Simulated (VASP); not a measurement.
# BiBrO (P4/nmm) in VASP: settings compared

Aim: see how the results for BiBrO move with the level of theory and the settings. Levels: PBEsol, r2SCAN. Tasks: single point.

All numbers are computed with VASP 6.6.1; they aren't measurements. Logs are shortened: lines on timing, memory, paths and dates and some standing lists are left out, and cuts for length are marked.

## Step 1: The cell of the first run

It takes space group P4/nmm (No. 129, tetragonal). Conventional cell: a = 3.916 Å, b = 3.916 Å, c = 8.077 Å, α = 90.00°, β = 90.00°, γ = 90.00°. Bi (site symmetry 4mm) has 4 O at 2.32 Å and 4 Br at 3.16 Å within 3.2 Å. Within 4.2 Å of Br (site symmetry 4mm) lie 6 Bi at 3.16 to 4.06 Å and 4 O at 3.39 Å and 8 Br at 3.75 to 3.92 Å. O (site symmetry -4m2) has 4 Bi at 2.32 Å and 4 O at 2.77 Å within 3.1 Å.

## Step 2: Single point, PBEsol

The input, INCAR:

```
PREC = Accurate ; ENCUT = 520
EDIFF = 1E-6 ; ISMEAR = 0
SIGMA = 0.02 ; LREAL = F
LASPH = T ; NELM = 60
ALGO = Normal ; ISIF = 2
LWAVE = F ; LCHARG = F
GGA = PS ; NBANDS = 37
```

The input, KPOINTS:

```
Automatic mesh
0
Gamma
  6 6 4
```

The input, POSCAR:

```
BiBrO
1.0
    3.9160000000      0.0000000000      0.0000000000
    0.0000000000      3.9160000000      0.0000000000
    0.0000000000      0.0000000000      8.0770000000
Bi Br O
2 2 2
Direct
    0.0000000000      0.5000000000      0.1545938057
    0.5000000000      0.0000000000      0.8454061943
    0.0000000000      0.5000000000      0.6567173537
    0.5000000000      0.0000000000      0.3432826463
    0.0000000000      0.0000000000      0.0000000000
    0.5000000000      0.5000000000      0.0000000000
```

Potentials or basis: VASP PAW PBE potentials, release 64 (Bi_d, Br, O).

Launch:

```
$ cat potpaw_PBE.64/Bi_d/POTCAR potpaw_PBE.64/Br/POTCAR potpaw_PBE.64/O/POTCAR > POTCAR
$ mpirun -np 1 vasp_std > vasp.out
```

OUTCAR:

```text
PREC = Accurate
   ENCUT = 520
   EDIFF = 1E-6
   ISMEAR = 0
   LREAL = F
   LASPH = T
   NELM = 60
   ISIF = 2
   GGA = PS

 ion  position               nearest neighbor table
   1  0.000  0.500  0.155-   5 2.32   6 2.32   5 2.32   6 2.32   4 3.16   4 3.16   4 3.16   4 3.16
                             2 3.73   2 3.73   2 3.73   2 3.73
   2  0.500  0.000  0.845-   5 2.32   6 2.32   6 2.32   5 2.32   3 3.16   3 3.16   3 3.16   3 3.16
                             1 3.73   1 3.73   1 3.73   1 3.73
   3  0.000  0.500  0.657-   2 3.16   2 3.16   2 3.16   2 3.16
   4  0.500  0.000  0.343-   1 3.16   1 3.16   1 3.16   1 3.16
   5  0.000  0.000  0.000-   1 2.32   2 2.32   1 2.32   2 2.32
   6  0.500  0.500  0.000-   1 2.32   2 2.32   2 2.32   1 2.32

  LATTYP: Found a simple tetragonal cell.
 ALAT       =     3.9160000000
 C/A-ratio  =     2.0625638407

  Lattice vectors:

 A1 = (   3.9160000000,   0.0000000000,   0.0000000000)
 A2 = (   0.0000000000,   3.9160000000,   0.0000000000)
 A3 = (   0.0000000000,   0.0000000000,   8.0770000000)

Analysis of symmetry for initial positions (statically):
=====================================================================
 Subroutine PRICEL returns:
 Original cell was already a primitive cell.

 Routine SETGRP: Setting up the symmetry group for a
 simple tetragonal supercell.

 Subroutine GETGRP returns: Found 16 space group operations
 (whereof  8 operations were pure point group operations)
 out of a pool of 16 trial point group operations.

The static configuration has the point symmetry D_2d.
 The point group associated with its full space group is D_4h.

Analysis of symmetry for dynamics (positions and initial velocities):
=====================================================================
 Subroutine PRICEL returns:
 Original cell was already a primitive cell.

 Routine SETGRP: Setting up the symmetry group for a
 simple tetragonal supercell.

 Subroutine GETGRP returns: Found 16 space group operations
 (whereof  8 operations were pure point group operations)
 out of a pool of 16 trial point group operations.

The dynamic configuration has the point symmetry D_2d.
 The point group associated with its full space group is D_4h.

 Subroutine INISYM returns: Found 16 space group operations
 (whereof  8 operations are pure point group operations),
 and found     1 'primitive' translations

----------------------------------------------------------------------------------------

                                     Primitive cell

  volume of cell :     123.8612

  direct lattice vectors                    reciprocal lattice vectors
     3.916000000  0.000000000  0.000000000     0.255362615  0.000000000  0.000000000
     0.000000000  3.916000000  0.000000000     0.000000000  0.255362615  0.000000000
     0.000000000  0.000000000  8.077000000     0.000000000  0.000000000  0.123808345

  length of vectors
     3.916000000  3.916000000  8.077000000     0.255362615  0.255362615  0.123808345

  position of ions in fractional coordinates (direct lattice)
     0.000000000  0.500000000  0.154593806
     0.500000000  0.000000000  0.845406194
     0.000000000  0.500000000  0.656717354
     0.500000000  0.000000000  0.343282646
     0.000000000  0.000000000  0.000000000
     0.500000000  0.500000000  0.000000000

  ion indices of the primitive-cell ions
   primitive index   ion index
                 1           1
                 2           2
                 3           3
                 4           4
                 5           5
                 6           6

----------------------------------------------------------------------------------------

 KPOINTS: Automatic mesh

Automatic generation of k-mesh.
 Grid dimensions read from file:
 generate k-points for:    6    6    4

 Generating k-lattice:

  Cartesian coordinates                     Fractional coordinates (reciprocal lattice)
     0.042560436  0.000000000  0.000000000     0.166666667  0.000000000  0.000000000
     0.000000000  0.042560436  0.000000000     0.000000000  0.166666667  0.000000000
     0.000000000  0.000000000  0.030952086     0.000000000  0.000000000  0.250000000

  Length of vectors
     0.042560436  0.042560436  0.030952086

  Shift w.r.t. Gamma in fractional coordinates (k-lattice)
     0.000000000  0.000000000  0.000000000

 Subroutine IBZKPT returns following result:
 ===========================================

 Found     30 irreducible k-points:

 Following reciprocal coordinates:
            Coordinates               Weight
  0.000000  0.000000  0.000000      1.000000
  0.166667  0.000000  0.000000      4.000000
  0.333333  0.000000  0.000000      4.000000
  0.500000  0.000000  0.000000      2.000000
  0.166667  0.166667  0.000000      4.000000
  0.333333  0.166667  0.000000      8.000000
[... 16 lines left out ...]
  0.333333  0.000000  0.500000      4.000000
  0.500000  0.000000  0.500000      2.000000
 [... further k-points ...]
   k-points           NKPTS =     30   k-points in BZ     NKDIM =     30   number of bands    NBANDS=     37
   number of dos      NEDOS =    301   number of ions     NIONS =      6
   total plane-waves  NPLWV =  54000
   dimension x,y,z NGX =    30 NGY =   30 NGZ =   60
   dimension x,y,z NGXF=    60 NGYF=   60 NGZF=  120
   ions per type =               2   2   2
   NGX,Y,Z   is equivalent  to a cutoff of  12.74, 12.74, 12.35 a.u.
   NGXF,Y,Z  is equivalent  to a cutoff of  25.47, 25.47, 24.70 a.u.
 SYSTEM =  unknown system
   PREC   = accura    normal or accurate (medium, high low for compatibility)
   ISTART =      0    job   : 0-new  1-cont  2-samecut
   ICHARG =      2    charge: 1-file 2-atom 10-const
   ISPIN  =      1    spin polarized calculation?
   LNONCOLLINEAR =      F non collinear calculations
   LSORBIT =      F    spin-orbit coupling
   LASPH  =      T    aspherical Exc in radial PAW
   ENCUT  =  520.0 eV  38.22 Ry    6.18 a.u.   7.28  7.28 15.02*2*pi/ulx,y,z
   NELM   =     60;   NELMIN=  2; NELMDL= -5     # of ELM steps
   EDIFF  = 0.1E-05   stopping-criterion for ELM
   LREAL  =      F    real-space projection
   EDIFFG = 0.1E-04   stopping-criterion for IOM
   NSW    =      0    number of steps for IOM
   IBRION =     -1    ionic relax: 0-MD 1-quasi-New 2-CG
   NFREE  =      0    steps in history (QN), initial steepest desc. (CG)
   ISIF   =      2    stress and relaxation
   ISYM   =      2    0-nonsym 1-usesym 2-fastsym
   POTIM  = 0.5000    time-step for ionic-motion
   TEBEG  =    0.0;   TEEND  =   0.0 temperature during run
   PSTRESS=    0.0 pullay stress
   NELECT =      56.0000    total number of electrons
   NUPDOWN=      -1.0000    fix difference up-down
   EMIN   =  10.00;   EMAX   =-10.00  energy-range for DOS
   EFERMI =   0.00;   METHOD = LEGACY
   ISMEAR =     0;   SIGMA  =   0.02  broadening in eV -4-tet -1-fermi 0-gaus
   EFERMI_NEDOS =   21; number of points for ismear=-14 and -15
   IALGO  =     38    algorithm
   IMIX   =      4    mixing-type and parameters
     AMIX     =   0.40;   BMIX     =  1.00
     AMIX_MAG =   1.60;   BMIX_MAG =  1.00
  volume/ion in A,a.u.               =      20.64       139.31
  Fermi-wavevector in a.u.,A,eV,Ry     =   1.256490  2.374422 21.480429  1.578767
  Thomas-Fermi vector in A             =   2.390195
   LORBIT       =      0    0 simple, 1 ext, 2 COOP (PROOUT), +10 PAW based schemes
   GGA     = PS    functional components
   LHFCALC =     F    Hartree Fock is set to
   AEXX    =    0.0000 exact exchange contribution
   IVDW    =     0    specifies the selected vdW correction
   LEPSILON=     F    determine dielectric tensor
   LRPA    =     F    only Hartree local field effects (RPA)
 non-spin polarized calculation
 Gauss-broadening in eV      SIGMA  =   0.02
  energy-cutoff  :      520.00
  volume of cell :      123.86
 maximum number of plane-waves:      3356
 NGX is ok and might be reduce to    30
   NGX = 15   NGY = 15   NGZ = 31

 number of electron      55.9999981 magnetization

 Free energy of the ion-electron system (eV)
  ---------------------------------------------------
  ext. energy  EPLUGINS =         0.00000000
  ---------------------------------------------------
  free energy    TOTEN  =       -29.79260234 eV

  energy without entropy =      -29.79260234  energy(sigma->0) =      -29.79260234

 E-fermi :   4.2440     XC(G=0): -10.2464

 val. band max:        4.0794839928   @ k =   0.3333   0.0000   0.5000
 cond. band min:       6.2037381413   @ k =   0.0000   0.0000   0.5000
 fundamental gap:      2.1242541485
 Fermi energy:         4.2439546461

 k-point     1 :       0.0000    0.0000    0.0000
  band No.  band energies     occupation
      1     -17.9866      2.00000
      2     -17.7957      2.00000
      3     -17.7957      2.00000
      4     -17.7883      2.00000
      5     -17.7782      2.00000
      6     -17.7546      2.00000
[... 29 lines left out ...]
     36      12.2427      0.00000
     37      12.2565      0.00000

 k-point     2 :       0.1667    0.0000    0.0000
  band No.  band energies     occupation
      1     -17.9784      2.00000
      2     -17.7946      2.00000
      3     -17.7932      2.00000
      4     -17.7800      2.00000
      5     -17.7762      2.00000
      6     -17.7541      2.00000
[... 29 lines left out ...]
     36      12.4236      0.00000
     37      12.8316      0.00000

 k-point     3 :       0.3333    0.0000    0.0000
  band No.  band energies     occupation
      1     -17.9589      2.00000
      2     -17.8503      2.00000
      3     -17.7873      2.00000
      4     -17.7869      2.00000
      5     -17.7658      2.00000
      6     -17.7632      2.00000
[... 29 lines left out ...]
     36      13.1198      0.00000
     37      13.3423      0.00000
[... 761 lines left out ...]
 k-point    23 :       0.3333    0.0000    0.5000
  band No.  band energies     occupation
      1     -17.9589      2.00000
      2     -17.8502      2.00000
      3     -17.7874      2.00000
      4     -17.7869      2.00000
      5     -17.7659      2.00000
      6     -17.7632      2.00000
[... 29 lines left out ...]
     36      13.3019      0.00000
     37      13.8189      0.00000

 k-point    24 :       0.5000    0.0000    0.5000
  band No.  band energies     occupation
      1     -17.9201      2.00000
      2     -17.9201      2.00000
      3     -17.7776      2.00000
      4     -17.7776      2.00000
      5     -17.7764      2.00000
      6     -17.7764      2.00000
[... 29 lines left out ...]
     36      13.4915      0.00000
     37      13.5583      0.00000

 [... further k-points ...]

------------------------ aborting loop because EDIFF is reached ----------------------------------------

  FORCE on cell =-STRESS in cart. coord.  units (eV):
  Direction    XX          YY          ZZ          XY          YZ          ZX
  --------------------------------------------------------------------------------------
  -------------------------------------------------------------------------------------
  Total        0.0927345      0.0927345      0.3768564      0.0000000      0.0000000      0.0000000
  in kB        1.1995446      1.1995446      4.8747348      0.0000000      0.0000000      0.0000000
  external PRESSURE =       2.4246080 kB  Pullay stress =       0.0000000 kB

 VOLUME and BASIS-vectors are now :
 -----------------------------------------------------------------------------
  energy-cutoff  :      520.00
  volume of cell :      123.86
      direct lattice vectors                 reciprocal lattice vectors
     3.916000000  0.000000000  0.000000000     0.255362615  0.000000000  0.000000000
     0.000000000  3.916000000  0.000000000     0.000000000  0.255362615  0.000000000
     0.000000000  0.000000000  8.077000000     0.000000000  0.000000000  0.123808345

 POSITION                                       TOTAL-FORCE (eV/Angst)
 -----------------------------------------------------------------------------------
      0.00000      1.95800      1.24865        -0.000000      0.000000      0.047448
      1.95800      0.00000      6.82835        -0.000000      0.000000     -0.047448
      0.00000      1.95800      5.30431        -0.000000      0.000000     -0.002842
      1.95800      0.00000      2.77269        -0.000000     -0.000000      0.002842
      0.00000      0.00000      0.00000        -0.000000      0.000000     -0.000000
      1.95800      1.95800      0.00000         0.000000     -0.000000     -0.000000
 -----------------------------------------------------------------------------------
    total drift:                                0.000000      0.000000      0.000000

  FREE ENERGIE OF THE ION-ELECTRON SYSTEM (eV)
  ---------------------------------------------------
  free  energy   TOTEN  =       -29.7926023428 eV

  energy  without entropy=      -29.7926023428  energy(sigma->0) =      -29.79260234
```

Wall time 2.5 min (1 thread of Intel Xeon Platinum 8259CL at 2.50GHz (Skylake/Cascade Lake), shared host); peak memory 0.28 GiB.

Results:

```yaml
Free_energy: -29.7926 eV
Pressure: 0.2 GPa
Largest_force: 0.047 eV/Å
Band_gap_on_the_k_mesh: 2.12 eV (least direct gap 2.26 eV)
```

Forces in eV/Å, atoms in the order of the input:
```
Bi   0.000  0.000  0.047
Bi   0.000  0.000 -0.047
Br   0.000  0.000 -0.003
Br   0.000  0.000  0.003
O    0.000  0.000  0.000
O    0.000  0.000  0.000
```

Levels at points of the mesh, in eV from the valence-band top:
| k point | band 24 | band 25 | band 26 | band 27 | band 28 | band 29 | band 30 | band 31 | band 32 | band 33 |
| --- | --- | --- | --- | --- | --- | --- | --- | --- | --- | --- |
| (0.00, 0.00, 0.00) | -1.03 | -1.03 | -0.82 | -0.82 | -0.68 | 2.36 | 3.26 | 5.01 | 5.01 | 6.69 |
| (0.50, 0.00, 0.00) | -0.99 | -0.56 | -0.56 | -0.08 | -0.08 | 4.34 | 4.34 | 4.87 | 4.87 | 5.46 |
| (0.50, 0.50, 0.00) | -1.12 | -0.91 | -0.91 | -0.75 | -0.75 | 3.42 | 3.42 | 5.11 | 5.11 | 6.42 |
| (0.00, 0.00, 0.50) | -1.23 | -0.85 | -0.51 | -0.51 | -0.14 | 2.12 | 2.51 | 4.84 | 4.84 | 6.76 |
| (0.50, 0.00, 0.50) | -0.82 | -0.57 | -0.57 | -0.04 | -0.04 | 4.16 | 4.16 | 4.92 | 4.92 | 5.32 |
| (0.50, 0.50, 0.50) | -1.84 | -1.11 | -1.11 | -0.91 | -0.91 | 4.10 | 4.10 | 5.34 | 5.34 | 5.80 |

Caveat: the PAW data sets were made with another functional, which shifts forces and pressure a little; spin-orbit coupling is left out, which moves the levels of the heavy elements.

(Continued in part 2 of 2.)
